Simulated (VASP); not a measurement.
Wanted: the native input for a VASP 6.6.1 run.

```
Task                   : single point
Functional             : PBEsol
Potentials or basis    : VASP PAW PBE potentials, release 64 (La, Ag)
Cutoff                 : 520 eV
k mesh                 : 10 × 10 × 10
Occupations            : fermi-dirac, width 0.05 eV
Spin                   : no spin polarisation
Dipole correction      : no
Further INCAR settings : ALGO = Normal; EDIFF = 1e-07; NBANDS = 18
```

The structure of LaAg lies in POSCAR:

```
LaAg
1.0
    3.7600000000      0.0000000000      0.0000000000
    0.0000000000      3.7600000000      0.0000000000
    0.0000000000      0.0000000000      3.7600000000
La Ag
1 1
Direct
    0.5000000000      0.5000000000      0.5000000000
    0.0000000000      0.0000000000      0.0000000000
```

These files were run (other wordings do the same):

INCAR

```
PREC     = Accurate       # precision mode
ENCUT    = 520            # plane-wave cutoff, eV
EDIFF    = 1E-7           # SCF threshold, eV
ISMEAR   = -1             # smearing method
SIGMA    = 0.05           # smearing width, eV
LREAL    = False          # projectors in reciprocal space
LASPH    = True           # aspherical terms in the spheres
NELM     = 100            # most SCF steps
ALGO     = Normal         # electronic algorithm
ISIF     = 2              # what is computed and relaxed
LWAVE    = False          # write WAVECAR
LCHARG   = False          # write CHGCAR
GGA      = PS             # functional
NBANDS   = 18             # bands
```

KPOINTS

```
Automatic mesh
0
Gamma
  10 10 10
```

Potentials or basis: VASP PAW PBE potentials, release 64 (La, Ag).

Run with:

```sh
$ cat potpaw_PBE.64/La/POTCAR potpaw_PBE.64/Ag/POTCAR > POTCAR
$ mpirun -np 1 vasp_std > vasp.out
```

Results of the run:

```
Pressure               : -0.4 GPa
Band gap on the k mesh : zero (band 11 reaches 9.16 eV, above the bottom of band 12 at 6.53 eV)
```

Caveat: the PAW data sets were made with another functional, which shifts forces and pressure a little; spin-orbit coupling is left out, which moves the levels of the heavy elements.

It took 40 s on 1 thread of AMD EPYC 7R13 Processor (Zen 3), with other jobs on the host, peak memory 0.18 GiB.
